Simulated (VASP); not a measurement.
# MoPt in VASP: work function with PBE

Aim: the work function of MoPt with PBE.

Everything below comes from runs of VASP 6.6.1. Logs are shortened: lines on timing, memory, paths and dates and some standing lists are left out, and cuts for length are marked.

### 1 The undisturbed slab

The cell holds a slab with vacuum, 10 atoms: a = 2.734 Å, b = 4.958 Å, c = 23.953 Å, α = 90.00°, β = 90.00°, γ = 90.00°.

### 2 Work function, PBE (the (1 0 0) slab of MoPt, cut from the database cell, not relaxed)

Input file INCAR:

```
SYSTEM = MoPt
PREC = Accurate
ENCUT = 520
EDIFF = 1E-6
ISMEAR = 0
SIGMA = 0.05
LREAL = .FALSE.
LASPH = .TRUE.
NELM = 100
ALGO = Fast
ISIF = 2
LWAVE = .FALSE.
LCHARG = .TRUE.
LDIPOL = .TRUE.
IDIPOL = 3
DIPOL = 0.5 0.5 0.500
GGA = PE
LELF = .TRUE.
LVHAR = .TRUE.
LVACPOTAV = .TRUE.
```

Input file KPOINTS:

```
regular mesh
0
G
  10 6 1
  0 0 0
```

Input file POSCAR:

```
MoPt
1.0
    2.7337349800      0.0000000000      0.0000000000
    0.0000000000      4.9584025000      0.0000000000
    0.0000000000      0.0000000000     23.9532298600
Mo Pt
5 5
Direct
    0.0000000000      0.8382496300      0.3131101753
    0.0000000000      0.1617503700      0.4065550876
    0.0000000000      0.8382496300      0.5000000000
    0.0000000000      0.1617503700      0.5934449124
    0.0000000000      0.8382496300      0.6868898247
    0.5000000000      0.3372710500      0.3131101753
    0.5000000000      0.6627289500      0.4065550876
    0.5000000000      0.3372710500      0.5000000000
    0.5000000000      0.6627289500      0.5934449124
    0.5000000000      0.3372710500      0.6868898247
```

Potentials or basis: VASP PAW PBE potentials, release 64 (Mo_sv, Pt).

On the command line:

```console
$ cat potpaw_PBE.64/Mo_sv/POTCAR potpaw_PBE.64/Pt/POTCAR > POTCAR
$ mpirun -np 1 vasp_std > vasp.out
```

OUTCAR:

```text
SYSTEM = MoPt
   PREC = Accurate
   ENCUT = 520
   EDIFF = 1E-6
   ISMEAR = 0
   LREAL = .FALSE.
   LASPH = .TRUE.
   NELM = 100
   ISIF = 2
   GGA = PE

 ion  position               nearest neighbor table
   1  0.000  0.838  0.313-   2 2.75   7 2.76   7 2.76   6 2.83   6 2.83   6 2.84   6 2.84
   2  0.000  0.162  0.407-   1 2.75   3 2.75   6 2.76   6 2.76   8 2.76   8 2.76   7 2.83   7 2.83
                             7 2.84   7 2.84
   3  0.000  0.838  0.500-   2 2.75   4 2.75   7 2.76   9 2.76   7 2.76   9 2.76   8 2.83   8 2.83
                             8 2.84   8 2.84
   4  0.000  0.162  0.593-   5 2.75   3 2.75  10 2.76  10 2.76   8 2.76   8 2.76   9 2.83   9 2.83
                             9 2.84   9 2.84
   5  0.000  0.838  0.687-   4 2.75   9 2.76   9 2.76  10 2.83  10 2.83  10 2.84  10 2.84
   6  0.500  0.337  0.313-   7 2.76   2 2.76   2 2.76   1 2.83   1 2.83   1 2.84   1 2.84
   7  0.500  0.663  0.407-   6 2.76   8 2.76   1 2.76   1 2.76   3 2.76   3 2.76   2 2.83   2 2.83
                             2 2.84   2 2.84
   8  0.500  0.337  0.500-   7 2.76   9 2.76   2 2.76   4 2.76   2 2.76   4 2.76   3 2.83   3 2.83
                             3 2.84   3 2.84
   9  0.500  0.663  0.593-  10 2.76   8 2.76   5 2.76   5 2.76   3 2.76   3 2.76   4 2.83   4 2.83
                             4 2.84   4 2.84
  10  0.500  0.337  0.687-   9 2.76   4 2.76   4 2.76   5 2.83   5 2.83   5 2.84   5 2.84

  LATTYP: Found a simple orthorhombic cell.
 ALAT       =     2.7337349800
 B/A-ratio  =     1.8137831707
 C/A-ratio  =     8.7620892425

  Lattice vectors:

 A1 = (   2.7337349800,   0.0000000000,   0.0000000000)
 A2 = (   0.0000000000,   4.9584025000,   0.0000000000)
 A3 = (   0.0000000000,   0.0000000000,  23.9532298600)

Analysis of symmetry for initial positions (statically):
=====================================================================
 Subroutine PRICEL returns:
 Original cell was already a primitive cell.

 Routine SETGRP: Setting up the symmetry group for a
 simple orthorhombic supercell.

 Subroutine GETGRP returns: Found  4 space group operations
 (whereof  4 operations were pure point group operations)
 out of a pool of  8 trial point group operations.

The static configuration has the point symmetry C_2v.

Analysis of symmetry for dynamics (positions and initial velocities):
=====================================================================
 Subroutine PRICEL returns:
 Original cell was already a primitive cell.

 Routine SETGRP: Setting up the symmetry group for a
 simple orthorhombic supercell.

 Subroutine GETGRP returns: Found  4 space group operations
 (whereof  4 operations were pure point group operations)
 out of a pool of  8 trial point group operations.

The dynamic configuration has the point symmetry C_2v.

 Subroutine INISYM returns: Found  4 space group operations
 (whereof  4 operations are pure point group operations),
 and found     1 'primitive' translations

----------------------------------------------------------------------------------------

                                     Primitive cell

  volume of cell :     324.6850

  direct lattice vectors                    reciprocal lattice vectors
     2.733734980  0.000000000  0.000000000     0.365799906  0.000000000  0.000000000
     0.000000000  4.958402500  0.000000000     0.000000000  0.201677859  0.000000000
     0.000000000  0.000000000 23.953229860     0.000000000  0.000000000  0.041748023

  length of vectors
     2.733734980  4.958402500 23.953229860     0.365799906  0.201677859  0.041748023

  position of ions in fractional coordinates (direct lattice)
     0.000000000  0.838249630  0.313110175
     0.000000000  0.161750370  0.406555088
     0.000000000  0.838249630  0.500000000
     0.000000000  0.161750370  0.593444912
     0.000000000  0.838249630  0.686889825
     0.500000000  0.337271050  0.313110175
     0.500000000  0.662728950  0.406555088
     0.500000000  0.337271050  0.500000000
     0.500000000  0.662728950  0.593444912
     0.500000000  0.337271050  0.686889825

  ion indices of the primitive-cell ions
   primitive index   ion index
                 1           1
                 2           2
                 3           3
                 4           4
                 5           5
                 6           6
                 7           7
                 8           8
                 9           9
                10          10

----------------------------------------------------------------------------------------

 KPOINTS: regular mesh

Automatic generation of k-mesh.
 Grid dimensions read from file:
 generate k-points for:   10    6    1

 Generating k-lattice:

  Cartesian coordinates                     Fractional coordinates (reciprocal lattice)
     0.036579991  0.000000000  0.000000000     0.100000000  0.000000000  0.000000000
     0.000000000  0.033612976  0.000000000     0.000000000  0.166666667  0.000000000
     0.000000000  0.000000000  0.041748023     0.000000000  0.000000000  1.000000000

  Length of vectors
     0.036579991  0.033612976  0.041748023

  Shift w.r.t. Gamma in fractional coordinates (k-lattice)
     0.000000000  0.000000000  0.000000000

 Subroutine IBZKPT returns following result:
 ===========================================

 Found     24 irreducible k-points:

 Following reciprocal coordinates:
            Coordinates               Weight
  0.000000  0.000000  0.000000      1.000000
  0.100000  0.000000  0.000000      2.000000
  0.200000  0.000000  0.000000      2.000000
  0.300000  0.000000  0.000000      2.000000
  0.400000  0.000000  0.000000      2.000000
  0.500000  0.000000  0.000000      1.000000
[... 16 lines left out ...]
  0.400000  0.500000  0.000000      2.000000
  0.500000  0.500000  0.000000      1.000000
   k-points           NKPTS =     24   k-points in BZ     NKDIM =     24   number of bands    NBANDS=     72
   number of dos      NEDOS =    301   number of ions     NIONS =     10
   total plane-waves  NPLWV = 144000
   dimension x,y,z NGX =    20 NGY =   40 NGZ =  180
   dimension x,y,z NGXF=    40 NGYF=   80 NGZF=  360
   ions per type =               5   5
   NGX,Y,Z   is equivalent  to a cutoff of  12.16, 13.41, 12.49 a.u.
   NGXF,Y,Z  is equivalent  to a cutoff of  24.33, 26.82, 24.99 a.u.
 SYSTEM =  MoPt
   PREC   = accura    normal or accurate (medium, high low for compatibility)
   ISTART =      0    job   : 0-new  1-cont  2-samecut
   ICHARG =      2    charge: 1-file 2-atom 10-const
   ISPIN  =      1    spin polarized calculation?
   LNONCOLLINEAR =      F non collinear calculations
   LSORBIT =      F    spin-orbit coupling
   LASPH  =      T    aspherical Exc in radial PAW
   ENCUT  =  520.0 eV  38.22 Ry    6.18 a.u.   5.08  9.22 44.54*2*pi/ulx,y,z
   NELM   =    100;   NELMIN=  2; NELMDL= -5     # of ELM steps
   EDIFF  = 0.1E-05   stopping-criterion for ELM
   LREAL  =      F    real-space projection
   EDIFFG = 0.1E-04   stopping-criterion for IOM
   NSW    =      0    number of steps for IOM
   IBRION =     -1    ionic relax: 0-MD 1-quasi-New 2-CG
   NFREE  =      0    steps in history (QN), initial steepest desc. (CG)
   ISIF   =      2    stress and relaxation
   ISYM   =      2    0-nonsym 1-usesym 2-fastsym
   POTIM  = 0.5000    time-step for ionic-motion
   TEBEG  =    0.0;   TEEND  =   0.0 temperature during run
   PSTRESS=    0.0 pullay stress
   NELECT =     120.0000    total number of electrons
   NUPDOWN=      -1.0000    fix difference up-down
   EMIN   =  10.00;   EMAX   =-10.00  energy-range for DOS
   EFERMI =   0.00;   METHOD = LEGACY
   ISMEAR =     0;   SIGMA  =   0.05  broadening in eV -4-tet -1-fermi 0-gaus
   EFERMI_NEDOS =   21; number of points for ismear=-14 and -15
   IALGO  =     68    algorithm
   IMIX   =      4    mixing-type and parameters
     AMIX     =   0.40;   BMIX     =  1.00
     AMIX_MAG =   1.60;   BMIX_MAG =  1.00
  volume/ion in A,a.u.               =      32.47       219.11
  Fermi-wavevector in a.u.,A,eV,Ry     =   1.174847  2.220138 18.779638  1.380264
  Thomas-Fermi vector in A             =   2.311237
   LORBIT       =      0    0 simple, 1 ext, 2 COOP (PROOUT), +10 PAW based schemes
   GGA     = PE    functional components
   LHFCALC =     F    Hartree Fock is set to
   AEXX    =    0.0000 exact exchange contribution
   IVDW    =     0    specifies the selected vdW correction
   LEPSILON=     F    determine dielectric tensor
   LRPA    =     F    only Hartree local field effects (RPA)
 non-spin polarized calculation
 RMM-DIIS sequential band-by-band and
 Gauss-broadening in eV      SIGMA  =   0.05
  energy-cutoff  :      520.00
  volume of cell :      324.69
 maximum number of plane-waves:      8802
   NGX = 11   NGY = 19   NGZ = 89

 dipolmoment           0.000000      0.000000      0.000000 electrons x Angstroem

 number of electron     119.9999989 magnetization

 dipolmoment           0.000000      0.000000     -0.000000 electrons x Angstroem

 Free energy of the ion-electron system (eV)
  ---------------------------------------------------
  ext. energy  EPLUGINS =         0.00000000
  ---------------------------------------------------
  free energy    TOTEN  =       -84.50950327 eV

  energy without entropy =      -84.49766104  energy(sigma->0) =      -84.50358216

 E-fermi :   3.1084     XC(G=0):  -7.1591

 val. band max:        3.1079156432   @ k =   0.0000   0.0000   0.0000
 cond. band min:       3.1193099448   @ k =   0.1000   0.1667   0.0000
 fundamental gap:      0.0113943016
 Fermi energy:         3.1084457770

 k-point     1 :       0.0000    0.0000    0.0000
  band No.  band energies     occupation
      1     -58.1676      2.00000
      2     -58.1450      2.00000
      3     -58.0867      2.00000
      4     -57.9804      2.00000
      5     -57.9802      2.00000
      6     -32.4578      2.00000
[... 64 lines left out ...]
     71       5.2559      0.00000
     72       5.3822      0.00000
[... 1723 lines left out ...]
     71       5.7496      0.00000
     72       5.7735      0.00000

------------------------ aborting loop because EDIFF is reached ----------------------------------------

  FORCE on cell =-STRESS in cart. coord.  units (eV):
  Direction    XX          YY          ZZ          XY          YZ          ZX
  --------------------------------------------------------------------------------------
  -------------------------------------------------------------------------------------
  Total       -2.7250287     -7.2689632     -1.4752124      0.0000000      0.0000000      0.0000000
  in kB      -13.4468138    -35.8691248     -7.2795218      0.0000000      0.0000000      0.0000000
  external PRESSURE =     -18.8651535 kB  Pullay stress =       0.0000000 kB

 VOLUME and BASIS-vectors are now :
 -----------------------------------------------------------------------------
  energy-cutoff  :      520.00
  volume of cell :      324.69
      direct lattice vectors                 reciprocal lattice vectors
     2.733734980  0.000000000  0.000000000     0.365799906  0.000000000  0.000000000
     0.000000000  4.958402500  0.000000000     0.000000000  0.201677859  0.000000000
     0.000000000  0.000000000 23.953229860     0.000000000  0.000000000  0.041748023

 POSITION                                       TOTAL-FORCE (eV/Angst)
 -----------------------------------------------------------------------------------
      0.00000      4.15638      7.50000         0.000000      0.492353      0.574696
      0.00000      0.80202      9.73831         0.000000     -0.060988     -0.982574
      0.00000      4.15638     11.97661         0.000000     -0.100936      0.000000
      0.00000      0.80202     14.21492         0.000000     -0.060988      0.982574
      0.00000      4.15638     16.45323         0.000000      0.492353     -0.574696
      1.36687      1.67233      7.50000         0.000000     -0.616501      0.186204
      1.36687      3.28608      9.73831        -0.000000      0.176437     -0.229631
      1.36687      1.67233     11.97661         0.000000      0.118335      0.000000
      1.36687      3.28608     14.21492        -0.000000      0.176437      0.229631
      1.36687      1.67233     16.45323         0.000000     -0.616501     -0.186204
 -----------------------------------------------------------------------------------
    total drift:                               -0.000000     -0.000012      0.000000

  FREE ENERGIE OF THE ION-ELECTRON SYSTEM (eV)
  ---------------------------------------------------
  free  energy   TOTEN  =       -84.5095032746 eV

  energy  without entropy=      -84.4976610419  energy(sigma->0) =      -84.50358216

 vacuum level on the upper side and lower side of the slab         8.164         8.164
```

Wall time 11 min (1 thread of Intel Xeon 6975P-C (Granite Rapids), shared host); peak memory 0.64 GiB.

Results:

```yaml
Free_energy: -84.5095 eV
Largest_force: 0.984 eV/Å
Band_gap_on_the_k_mesh: none (metal or under the smearing width)
Work_function_of_the_upper_face: 5.06 eV
Work_function_of_the_lower_face: 5.06 eV
```

Forces on the atoms (eV/Å):
```
Mo   0.000  0.492  0.575
Mo   0.000 -0.061 -0.983
Mo   0.000 -0.101  0.000
Mo   0.000 -0.061  0.983
Mo   0.000  0.492 -0.575
Pt   0.000 -0.617  0.186
Pt   0.000  0.176 -0.230
Pt   0.000  0.118  0.000
Pt   0.000  0.176  0.230
Pt   0.000 -0.617 -0.186
```

Levels at points of the mesh, in eV from the Fermi level:
| k point | band 58 | band 59 | band 60 | band 61 | band 62 | band 63 |
| --- | --- | --- | --- | --- | --- | --- |
| (0.00, 0.00, 0.00) | -0.83 | -0.29 | 0.00 | 0.10 | 0.41 | 0.63 |
| (0.50, 0.00, 0.00) | -0.77 | -0.40 | 0.03 | 0.30 | 0.51 | 0.71 |
| (0.00, 0.50, 0.00) | -1.48 | -1.48 | -1.41 | -1.39 | -0.70 | 0.02 |
| (0.50, 0.50, 0.00) | 0.80 | 0.81 | 1.11 | 1.13 | 1.15 | 1.31 |

Spin-orbit coupling is left out, which matters for the levels of Pt.
